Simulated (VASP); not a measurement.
# BaSi2Sn3 (P-6m2) in VASP: a series of runs, part 2 of 2

VASP 6.6.1.

## (3) Single point, PBE

Input file INCAR:

```
PREC = Accurate
ENCUT = 520
EDIFF = 1E-7
ISMEAR = -1
SIGMA = 0.05
LREAL = False
LASPH = True
NELM = 60
ALGO = Normal
ISIF = 2
LWAVE = False
LCHARG = False
GGA = PE
NBANDS = 39
```

Input file KPOINTS:

```
regular mesh
0
Gamma
  5 5 4
```

Input file POSCAR:

```
BaSi2Sn3
1.0
    5.0432401042      0.0000000000      0.0000000000
   -2.5216200521      4.3675740476      0.0000000000
    0.0000000000      0.0000000000      7.2456739367
Ba Sn Si
1 3 2
Direct
    0.0000000000      0.0000000000      0.5000000000
    0.6666666667      0.3333333333      0.2176249454
    0.0000000000      0.0000000000      0.0000000000
    0.6666666667      0.3333333333      0.7823750546
    0.3333333333      0.6666666667      0.8304039031
    0.3333333333      0.6666666667      0.1695960969
```

Potentials or basis: VASP PAW PBE potentials, release 64 (Ba_sv, Sn_d, Si).

Started as:

```
> cat potpaw_PBE.64/Ba_sv/POTCAR potpaw_PBE.64/Sn_d/POTCAR potpaw_PBE.64/Si/POTCAR > POTCAR
> mpirun -np 1 vasp_std > vasp.out
```

OUTCAR:

```text
PREC = Accurate
   ENCUT = 520
   EDIFF = 1E-7
   ISMEAR = -1
   LREAL = False
   LASPH = True
   NELM = 60
   ISIF = 2
   GGA = PE

 ion  position               nearest neighbor table
   1  0.000  0.000  0.500-   2 3.56   4 3.56   2 3.56   4 3.56   2 3.56   4 3.56   3 3.62   3 3.62
                             6 3.77   5 3.77   5 3.77   6 3.77   5 3.77   6 3.77
   2  0.667  0.333  0.218-   6 2.93   6 2.93   6 2.93   4 3.15   3 3.31   3 3.31   3 3.31   1 3.56
                             1 3.56   1 3.56
   3  0.000  0.000  0.000-   5 3.16   6 3.16   5 3.16   6 3.16   5 3.16   6 3.16   2 3.31   4 3.31
                             2 3.31   4 3.31   2 3.31   4 3.31   1 3.62   1 3.62
   4  0.667  0.333  0.782-   5 2.93   5 2.93   5 2.93   2 3.15   3 3.31   3 3.31   3 3.31   1 3.56
                             1 3.56   1 3.56
   5  0.333  0.667  0.830-   6 2.46   4 2.93   4 2.93   4 2.93   3 3.16   3 3.16   3 3.16   1 3.77
                             1 3.77   1 3.77
   6  0.333  0.667  0.170-   5 2.46   2 2.93   2 2.93   2 2.93   3 3.16   3 3.16   3 3.16   1 3.77
                             1 3.77   1 3.77

  LATTYP: Found a hexagonal cell.
 ALAT       =     5.0432401042
 C/A-ratio  =     1.4367100886

  Lattice vectors:

 A1 = (   5.0432401042,   0.0000000000,   0.0000000000)
 A2 = (  -2.5216200521,   4.3675740476,   0.0000000000)
 A3 = (   0.0000000000,   0.0000000000,   7.2456739367)

Analysis of symmetry for initial positions (statically):
=====================================================================
 Subroutine PRICEL returns:
 Original cell was already a primitive cell.

 Routine SETGRP: Setting up the symmetry group for a
 hexagonal supercell.

 Subroutine GETGRP returns: Found 12 space group operations
 (whereof 12 operations were pure point group operations)
 out of a pool of 24 trial point group operations.

The static configuration has the point symmetry D_3h.

Analysis of symmetry for dynamics (positions and initial velocities):
=====================================================================
 Subroutine PRICEL returns:
 Original cell was already a primitive cell.

 Routine SETGRP: Setting up the symmetry group for a
 hexagonal supercell.

 Subroutine GETGRP returns: Found 12 space group operations
 (whereof 12 operations were pure point group operations)
 out of a pool of 24 trial point group operations.

The dynamic configuration has the point symmetry D_3h.

 Subroutine INISYM returns: Found 12 space group operations
 (whereof 12 operations are pure point group operations),
 and found     1 'primitive' translations

----------------------------------------------------------------------------------------

                                     Primitive cell

  volume of cell :     159.5985

  direct lattice vectors                    reciprocal lattice vectors
     5.043240104  0.000000000  0.000000000     0.198285225  0.114480028  0.000000000
    -2.521620052  4.367574048  0.000000000     0.000000000  0.228960056  0.000000000
     0.000000000  0.000000000  7.245673937     0.000000000  0.000000000  0.138013387

  length of vectors
     5.043240104  5.043240104  7.245673937     0.228960056  0.228960056  0.138013387

  position of ions in fractional coordinates (direct lattice)
     0.000000000  0.000000000  0.500000000
     0.666666667  0.333333333  0.217624945
     0.000000000  0.000000000  0.000000000
[... 51 lines left out ...]
  0.000000  0.000000  0.500000      1.000000
  0.200000  0.000000  0.500000      6.000000
  0.400000  0.000000  0.500000      6.000000
  0.200000  0.200000  0.500000      6.000000
  0.400000  0.200000  0.500000      6.000000
   k-points           NKPTS =     15   k-points in BZ     NKDIM =     15   number of bands    NBANDS=     39
   number of dos      NEDOS =    301   number of ions     NIONS =      6
   total plane-waves  NPLWV =  86400
   dimension x,y,z NGX =    40 NGY =   40 NGZ =   54
   dimension x,y,z NGXF=    80 NGYF=   80 NGZF=  108
   ions per type =               1   3   2
   NGX,Y,Z   is equivalent  to a cutoff of  13.19, 13.19, 12.39 a.u.
   NGXF,Y,Z  is equivalent  to a cutoff of  26.37, 26.37, 24.78 a.u.
 SYSTEM =  unknown system
   PREC   = accura    normal or accurate (medium, high low for compatibility)
   ISTART =      0    job   : 0-new  1-cont  2-samecut
   ICHARG =      2    charge: 1-file 2-atom 10-const
   ISPIN  =      1    spin polarized calculation?
   LNONCOLLINEAR =      F non collinear calculations
   LSORBIT =      F    spin-orbit coupling
   LASPH  =      T    aspherical Exc in radial PAW
   ENCUT  =  520.0 eV  38.22 Ry    6.18 a.u.   9.38  9.38 13.47*2*pi/ulx,y,z
   NELM   =     60;   NELMIN=  2; NELMDL= -5     # of ELM steps
   EDIFF  = 0.1E-06   stopping-criterion for ELM
   LREAL  =      F    real-space projection
   EDIFFG = 0.1E-05   stopping-criterion for IOM
   NSW    =      0    number of steps for IOM
   IBRION =     -1    ionic relax: 0-MD 1-quasi-New 2-CG
   NFREE  =      0    steps in history (QN), initial steepest desc. (CG)
   ISIF   =      2    stress and relaxation
   ISYM   =      2    0-nonsym 1-usesym 2-fastsym
   POTIM  = 0.5000    time-step for ionic-motion
   TEBEG  =    0.0;   TEEND  =   0.0 temperature during run
   PSTRESS=    0.0 pullay stress
   NELECT =      60.0000    total number of electrons
   NUPDOWN=      -1.0000    fix difference up-down
   EMIN   =  10.00;   EMAX   =-10.00  energy-range for DOS
   EFERMI =   0.00;   METHOD = LEGACY
   ISMEAR =    -1;   SIGMA  =   0.05  broadening in eV -4-tet -1-fermi 0-gaus
   EFERMI_NEDOS =   21; number of points for ismear=-14 and -15
   IALGO  =     38    algorithm
   IMIX   =      4    mixing-type and parameters
     AMIX     =   0.40;   BMIX     =  1.00
     AMIX_MAG =   1.60;   BMIX_MAG =  1.00
  volume/ion in A,a.u.               =      26.60       179.50
  Fermi-wavevector in a.u.,A,eV,Ry     =   1.181542  2.232790 18.994284  1.396041
  Thomas-Fermi vector in A             =   2.317813
   LORBIT       =      0    0 simple, 1 ext, 2 COOP (PROOUT), +10 PAW based schemes
   GGA     = PE    functional components
   LHFCALC =     F    Hartree Fock is set to
   AEXX    =    0.0000 exact exchange contribution
   IVDW    =     0    specifies the selected vdW correction
   LEPSILON=     F    determine dielectric tensor
   LRPA    =     F    only Hartree local field effects (RPA)
 non-spin polarized calculation
  energy-cutoff  :      520.00
  volume of cell :      159.60
 maximum number of plane-waves:      4322
 NGX is ok and might be reduce to    40
   NGX = 19   NGY = 19   NGZ = 27

 number of electron      59.9999988 magnetization

 Free energy of the ion-electron system (eV)
  ---------------------------------------------------
  ext. energy  EPLUGINS =         0.00000000
  ---------------------------------------------------
  free energy    TOTEN  =       -24.75916902 eV

  energy without entropy =      -24.73012932  energy(sigma->0) =      -24.74464917

 E-fermi :   6.7871     XC(G=0):  -9.8652

 val. band max:        6.7799476182   @ k =   0.2000   0.0000   0.2500
 cond. band min:       6.8272955375   @ k =   0.4000   0.0000   0.5000
 fundamental gap:      0.0473479193
 Fermi energy:         6.7870578962

 k-point     1 :       0.0000    0.0000    0.0000
  band No.  band energies     occupation
      1     -21.5833      2.00000
      2     -14.9017      2.00000
      3     -14.9017      2.00000
      4     -14.8827      2.00000
      5     -14.8827      2.00000
      6     -14.8701      2.00000
[... 619 lines left out ...]
     38      11.0944      0.00000
     39      11.3181      0.00000

------------------------ aborting loop because EDIFF is reached ----------------------------------------

  FORCE on cell =-STRESS in cart. coord.  units (eV):
  Direction    XX          YY          ZZ          XY          YZ          ZX
  --------------------------------------------------------------------------------------
  -------------------------------------------------------------------------------------
  Total        0.1593620      0.1593620      0.3297522      0.0000000     -0.0000000      0.0000000
  in kB        1.5998031      1.5998031      3.3103171      0.0000000     -0.0000000      0.0000000
  external PRESSURE =       2.1699744 kB  Pullay stress =       0.0000000 kB

 VOLUME and BASIS-vectors are now :
 -----------------------------------------------------------------------------
  energy-cutoff  :      520.00
  volume of cell :      159.60
      direct lattice vectors                 reciprocal lattice vectors
     5.043240104  0.000000000  0.000000000     0.198285225  0.114480028  0.000000000
    -2.521620052  4.367574048  0.000000000     0.000000000  0.228960056  0.000000000
     0.000000000  0.000000000  7.245673937     0.000000000  0.000000000  0.138013387

 POSITION                                       TOTAL-FORCE (eV/Angst)
 -----------------------------------------------------------------------------------
      0.00000      0.00000      3.62284        -0.000000     -0.000000     -0.000000
      2.52162      1.45586      1.57684         0.000000     -0.000000     -0.033987
      0.00000      0.00000      0.00000        -0.000000     -0.000000     -0.000000
      2.52162      1.45586      5.66883         0.000000     -0.000000      0.033987
     -0.00000      2.91172      6.01684        -0.000000      0.000000      0.018015
     -0.00000      2.91172      1.22884        -0.000000      0.000000     -0.018015
 -----------------------------------------------------------------------------------
    total drift:                               -0.000000      0.000000      0.000000

  FREE ENERGIE OF THE ION-ELECTRON SYSTEM (eV)
  ---------------------------------------------------
  free  energy   TOTEN  =       -24.7591690236 eV

  energy  without entropy=      -24.7301293157  energy(sigma->0) =      -24.74464917
```

stdout:

```text
POSCAR found type information on POSCAR BaSnSi
 POSCAR found :  3 types and       6 ions
 scaLAPACK will be used
 LDA part: xc-table for (Slater+PW92), standard interpolation
 POSCAR, INCAR and KPOINTS ok, starting setup
 FFT: planning ... GRIDC
 FFT: planning ... GRID_SOFT
 FFT: planning ... GRID
 WAVECAR not read
 entering main loop
```

It used 87 s of CPU time on 1 thread of AMD EPYC 7R13 Processor (Zen 3) (shared host).

Results:

- Free energy: -24.7592 eV
- Pressure: 0.2 GPa
- Largest force: 0.034 eV/Å
- Band gap on the k mesh: zero (band 30 reaches 7.07 eV, above the bottom of band 31 at 5.01 eV)

Forces in eV/Å, atoms in the order of the input:
```
Ba   0.000  0.000  0.000
Sn   0.000  0.000 -0.034
Sn   0.000  0.000  0.000
Sn   0.000  0.000  0.034
Si   0.000  0.000  0.018
Si   0.000  0.000 -0.018
```

Stress tensor (GPa, compression positive):
```
0.16 0.00 0.00
0.00 0.16 0.00
0.00 0.00 0.33
```

Caveat: spin-orbit coupling is left out, which moves the levels of the heavy elements.

## (4) Relaxation of cell and atoms, PBE

This run uses another cell than the first one, of 25.82 Å³/atom, 0.971 times its volume.

Input file INCAR:

```
SYSTEM = BaSi2Sn3
PREC = Accurate
ENCUT = 600
EDIFF = 1E-6
ISMEAR = -1
SIGMA = 0.05
LREAL = .FALSE.
LASPH = .TRUE.
NELM = 80
ALGO = Normal
ISIF = 3
LWAVE = .FALSE.
LCHARG = .FALSE.
GGA = PE
IBRION = 2
NSW = 70
EDIFFG = -0.02
```

Input file KPOINTS:

```
Automatic mesh
0
G
  5 5 4
  0 0 0
```

Input file POSCAR:

```
BaSi2Sn3
1.0
    5.0889702200      0.0000000000      0.0000000000
   -2.5444851100      4.4071774900      0.0000000000
    0.0000000000      0.0000000000      6.9080264000
Ba Sn Si
1 3 2
Direct
    0.0000000000      0.0000000000      0.5000000000
    0.6666666700      0.3333333300      0.2040050400
    0.0000000000      0.0000000000      0.0000000000
    0.6666666700      0.3333333300      0.7959949600
    0.3333333300      0.6666666700      0.7959949600
    0.3333333300      0.6666666700      0.2040050400
```

Potentials or basis: VASP PAW PBE potentials, release 64 (Ba_sv, Sn_d, Si).

Started as:

```
> cat potpaw_PBE.64/Ba_sv/POTCAR potpaw_PBE.64/Sn_d/POTCAR potpaw_PBE.64/Si/POTCAR > POTCAR
> mpirun -np 1 vasp_std > vasp.out
```

OUTCAR:

```text
SYSTEM = BaSi2Sn3
   PREC = Accurate
   ENCUT = 600
   EDIFF = 1E-6
   ISMEAR = -1
   LREAL = .FALSE.
   LASPH = .TRUE.
   NELM = 80
   ISIF = 3
   GGA = PE
   IBRION = 2
   NSW = 70
   EDIFFG = -0.02

 ion  position               nearest neighbor table
   1  0.000  0.000  0.500-   3 3.45   3 3.45   4 3.58   5 3.58   6 3.58   2 3.58   2 3.58   4 3.58
                             5 3.58   6 3.58   2 3.58   4 3.58   5 3.58   6 3.58
   2  0.667  0.333  0.204-   4 2.82   6 2.94   6 2.94   6 2.94   3 3.26   3 3.26   3 3.26   1 3.58
                             1 3.58   1 3.58
   3  0.000  0.000  0.000-   2 3.26   4 3.26   5 3.26   6 3.26   2 3.26   4 3.26   5 3.26   6 3.26
                             2 3.26   4 3.26   5 3.26   6 3.26   1 3.45   1 3.45
   4  0.667  0.333  0.796-   2 2.82   5 2.94   5 2.94   5 2.94   3 3.26   3 3.26   3 3.26   1 3.58
                             1 3.58   1 3.58
   5  0.333  0.667  0.796-   6 2.82   4 2.94   4 2.94   4 2.94   3 3.26   3 3.26   3 3.26   1 3.58
                             1 3.58   1 3.58
   6  0.333  0.667  0.204-   5 2.82   2 2.94   2 2.94   2 2.94   3 3.26   3 3.26   3 3.26   1 3.58
                             1 3.58   1 3.58

  LATTYP: Found a hexagonal cell.
 ALAT       =     5.0889702200
 C/A-ratio  =     1.3574507418

  Lattice vectors:

 A1 = (   5.0889702200,   0.0000000000,   0.0000000000)
 A2 = (  -2.5444851100,   4.4071774900,   0.0000000000)
 A3 = (   0.0000000000,   0.0000000000,   6.9080264000)

Analysis of symmetry for initial positions (statically):
=====================================================================
 Subroutine PRICEL returns:
 Original cell was already a primitive cell.

[... 282 lines left out ...]
  free  energy   TOTEN  =       -24.5347219852 eV

  energy  without entropy=      -24.5043333844  energy(sigma->0) =      -24.51952768

 E-fermi :   7.1228     XC(G=0): -10.0191

 val. band max:        7.1125428037   @ k =   0.2000   0.0000   0.2500
 cond. band min:       7.1229071361   @ k =   0.4000  -0.0000   0.5000
 fundamental gap:      0.0103643323
 Fermi energy:         7.1228324147

 k-point     1 :       0.0000    0.0000    0.0000
  band No.  band energies     occupation
      1     -21.1712      2.00000
      2     -14.5921      2.00000
      3     -14.5921      2.00000
      4     -14.5758      2.00000
      5     -14.5758      2.00000
      6     -14.5566      2.00000
[... 574 lines left out ...]
     35       9.9566      0.00000
     36       9.9725      0.00000

[... ionic steps 4 to 9 ...]

--------------------------------------- Ionic step       10  -------------------------------------------

 number of electron      60.0000001 magnetization

------------------------ aborting loop because EDIFF is reached ----------------------------------------
[... 75 lines left out ...]
--------------------------------------- Ionic step       12  -------------------------------------------

 number of electron      59.9999987 magnetization

 Free energy of the ion-electron system (eV)
  ---------------------------------------------------
  ext. energy  EPLUGINS =         0.00000000
  ---------------------------------------------------
  free energy    TOTEN  =       -24.76080744 eV

  energy without entropy =      -24.73179390  energy(sigma->0) =      -24.74630067

 E-fermi :   6.7215     XC(G=0):  -9.8274

 val. band max:        6.7139629693   @ k =   0.2000   0.0000   0.2500
 cond. band min:       6.7597759272   @ k =   0.4000  -0.0000   0.5000
 fundamental gap:      0.0458129579
 Fermi energy:         6.7214929852

 k-point     1 :       0.0000    0.0000    0.0000
  band No.  band energies     occupation
      1     -21.6883      2.00000
      2     -14.9686      2.00000
      3     -14.9686      2.00000
      4     -14.9498      2.00000
      5     -14.9498      2.00000
      6     -14.9355      2.00000
[... 607 lines left out ...]
  FREE ENERGIE OF THE ION-ELECTRON SYSTEM (eV)
  ---------------------------------------------------
  free  energy   TOTEN  =       -24.7608074367 eV

  energy  without entropy=      -24.7317938988  energy(sigma->0) =      -24.74630067

 reached required accuracy - stopping structural energy minimisation
```

OSZICAR:

```text
N       E                     dE             d eps       ncg     rms          rms(c)
DAV:   1     0.641832122029E+03    0.64183E+03   -0.30477E+04  1092   0.235E+03
DAV:   2     0.747179933480E+02   -0.56711E+03   -0.55564E+03  1088   0.603E+02
DAV:   3    -0.181935113076E+02   -0.92912E+02   -0.90459E+02  1352   0.204E+02
DAV:   4    -0.243185797732E+02   -0.61251E+01   -0.59633E+01  1432   0.491E+01
[... 111 lines left out ...]
DAV:   3    -0.247610922482E+02    0.68341E-03   -0.57756E-03  1512   0.634E-01    0.138E-01
DAV:   4    -0.247608158554E+02    0.27639E-03   -0.12334E-03  1424   0.334E-01    0.348E-02
DAV:   5    -0.247608125171E+02    0.33383E-05   -0.15793E-04  1204   0.110E-01    0.176E-02
DAV:   6    -0.247608081257E+02    0.43914E-05   -0.95097E-06  1504   0.510E-02    0.581E-03
DAV:   7    -0.247608074367E+02    0.68899E-06   -0.27902E-06   880   0.135E-02
  12 F= -.24760807E+02 E0= -.24746301E+02  d E =-.251774E-02
```

CONTCAR:

```text
BaSi2Sn3
   1.00000000000000
     5.0464707665349335    0.0000000000000000    0.0000000000000000
    -2.5232353832674668    4.3703718836422558   -0.0000000000000000
     0.0000000000000000    0.0000000000000000    7.2925726050969120
  Ba              Sn              Si
     1     3     2
Direct
     1.0000000000000000    1.0000000000000000    0.5000000000000000
     0.6666666699999979    0.3333333300000021    0.2161907998103826
     0.0000000000000000    0.0000000000000000    0.0000000000000000
     0.6666666699999979    0.3333333300000021    0.7838092001896174
     0.3333333300000021    0.6666666699999979    0.8316185251737725
     0.3333333300000021    0.6666666699999979    0.1683814748262273

  0.00000000E+00  0.00000000E+00  0.00000000E+00
  0.00000000E+00  0.00000000E+00  0.00000000E+00
  0.00000000E+00  0.00000000E+00  0.00000000E+00
  0.00000000E+00  0.00000000E+00  0.00000000E+00
  0.00000000E+00  0.00000000E+00  0.00000000E+00
  0.00000000E+00  0.00000000E+00  0.00000000E+00
```

It took 17 min on 1 thread of AMD EPYC 7R13 (Zen 3), shared host; peak memory 0.35 GiB.

What came out:

```yaml
Free_energy: -24.7608 eV
Relaxed_volume: 26.81 Å³/atom
Relaxed_cell: a = 5.046 Å, b = 5.046 Å, c = 7.293 Å, α = 90.00°, β = 90.00°, γ = 120.00°
Space_group_after_relaxing_to_0.05_Å: P-6m2 (No. 187)
Energy_gained_by_relaxing: 66.7 meV/atom
Ionic_steps: 12
Pressure_after_relaxing: 0.0 GPa
Band_gap_on_the_k_mesh: zero (band 30 reaches 7.01 eV, above the bottom of band 31 at 4.97 eV)
```

Forces in eV/Å, atoms in the order of the input:
```
Ba   0.000  0.000  0.000
Sn   0.000  0.000 -0.002
Sn   0.000  0.000  0.000
Sn   0.000  0.000  0.002
Si   0.000  0.000 -0.002
Si   0.000  0.000  0.002
```

Step by step:
| step | energy change (eV) | largest force (eV/Å) | pressure (GPa) | volume (Å³) |
| --- | --- | --- | --- | --- |
| 1 | 0.0000 | 0.8939 | 1.32 | 154.93 |
| 2 | -0.1554 | 0.8714 | -0.58 | 159.70 |
| 3 | -0.1738 | 0.8893 | -1.29 | 162.03 |
| 4 | -0.2924 | 0.7502 | -0.25 | 158.93 |
| 5 | -0.3602 | 0.1257 | 1.84 | 154.32 |
| 6 | -0.3622 | 0.2918 | 1.41 | 155.15 |
| 7 | -0.3862 | 0.3416 | 0.33 | 160.02 |
| 8 | -0.3926 | 0.1127 | 0.61 | 158.52 |
| 9 | -0.3963 | 0.1126 | -0.31 | 161.22 |
| 10 | -0.3974 | 0.0939 | -0.01 | 160.32 |
| 11 | -0.3985 | 0.0697 | -0.01 | 160.45 |
| 12 | -0.3999 | 0.0023 | 0.00 | 160.84 |

Final structure:
```
CELL_PARAMETERS angstrom
5.04647 0.00000 0.00000
-2.52324 4.37037 0.00000
0.00000 0.00000 7.29257
ATOMIC_POSITIONS crystal
Ba 0.00000 0.00000 0.50000
Sn 0.66667 0.33333 0.21619
Sn 0.00000 0.00000 0.00000
Sn 0.66667 0.33333 0.78381
Si 0.33333 0.66667 0.83162
Si 0.33333 0.66667 0.16838
```

Caveat: spin-orbit coupling is left out, which moves the levels of the heavy elements.

## (5) Summary

| task | cell | k mesh | cutoff (eV) | gap on the mesh (eV) | pressure (GPa) | largest force (eV/Å) |
| --- | --- | --- | --- | --- | --- | --- |
| single point | a = 5.043, b = 5.043, c = 7.246 Å, angles 90.0, 90.0, 120.0°, 6 atoms | 5 × 5 × 3 | 520 | none | 0.2 | 0.05 |
| single point | a = 5.043, b = 5.043, c = 7.246 Å, angles 90.0, 90.0, 120.0°, 6 atoms | 5 × 5 × 4 | 520 | none | 0.2 | 0.03 |
| relaxation of cell and atoms | relaxed from a = 5.089, b = 5.089, c = 6.908 Å, angles 90.0, 90.0, 120.0°, 6 atoms | 5 × 5 × 4 | 600 | none | 0.0 | - |

Alike in all rows: level PBE; potentials or basis VASP PAW PBE potentials, release 64 (Ba_sv, Sn_d, Si); no spin polarisation; smearing fermi-dirac 0.05 eV.

Caveats: spin-orbit coupling is left out, which moves the levels of the heavy elements.

Total energies depend on the potentials used, so only differences within one code and one set of settings carry meaning.
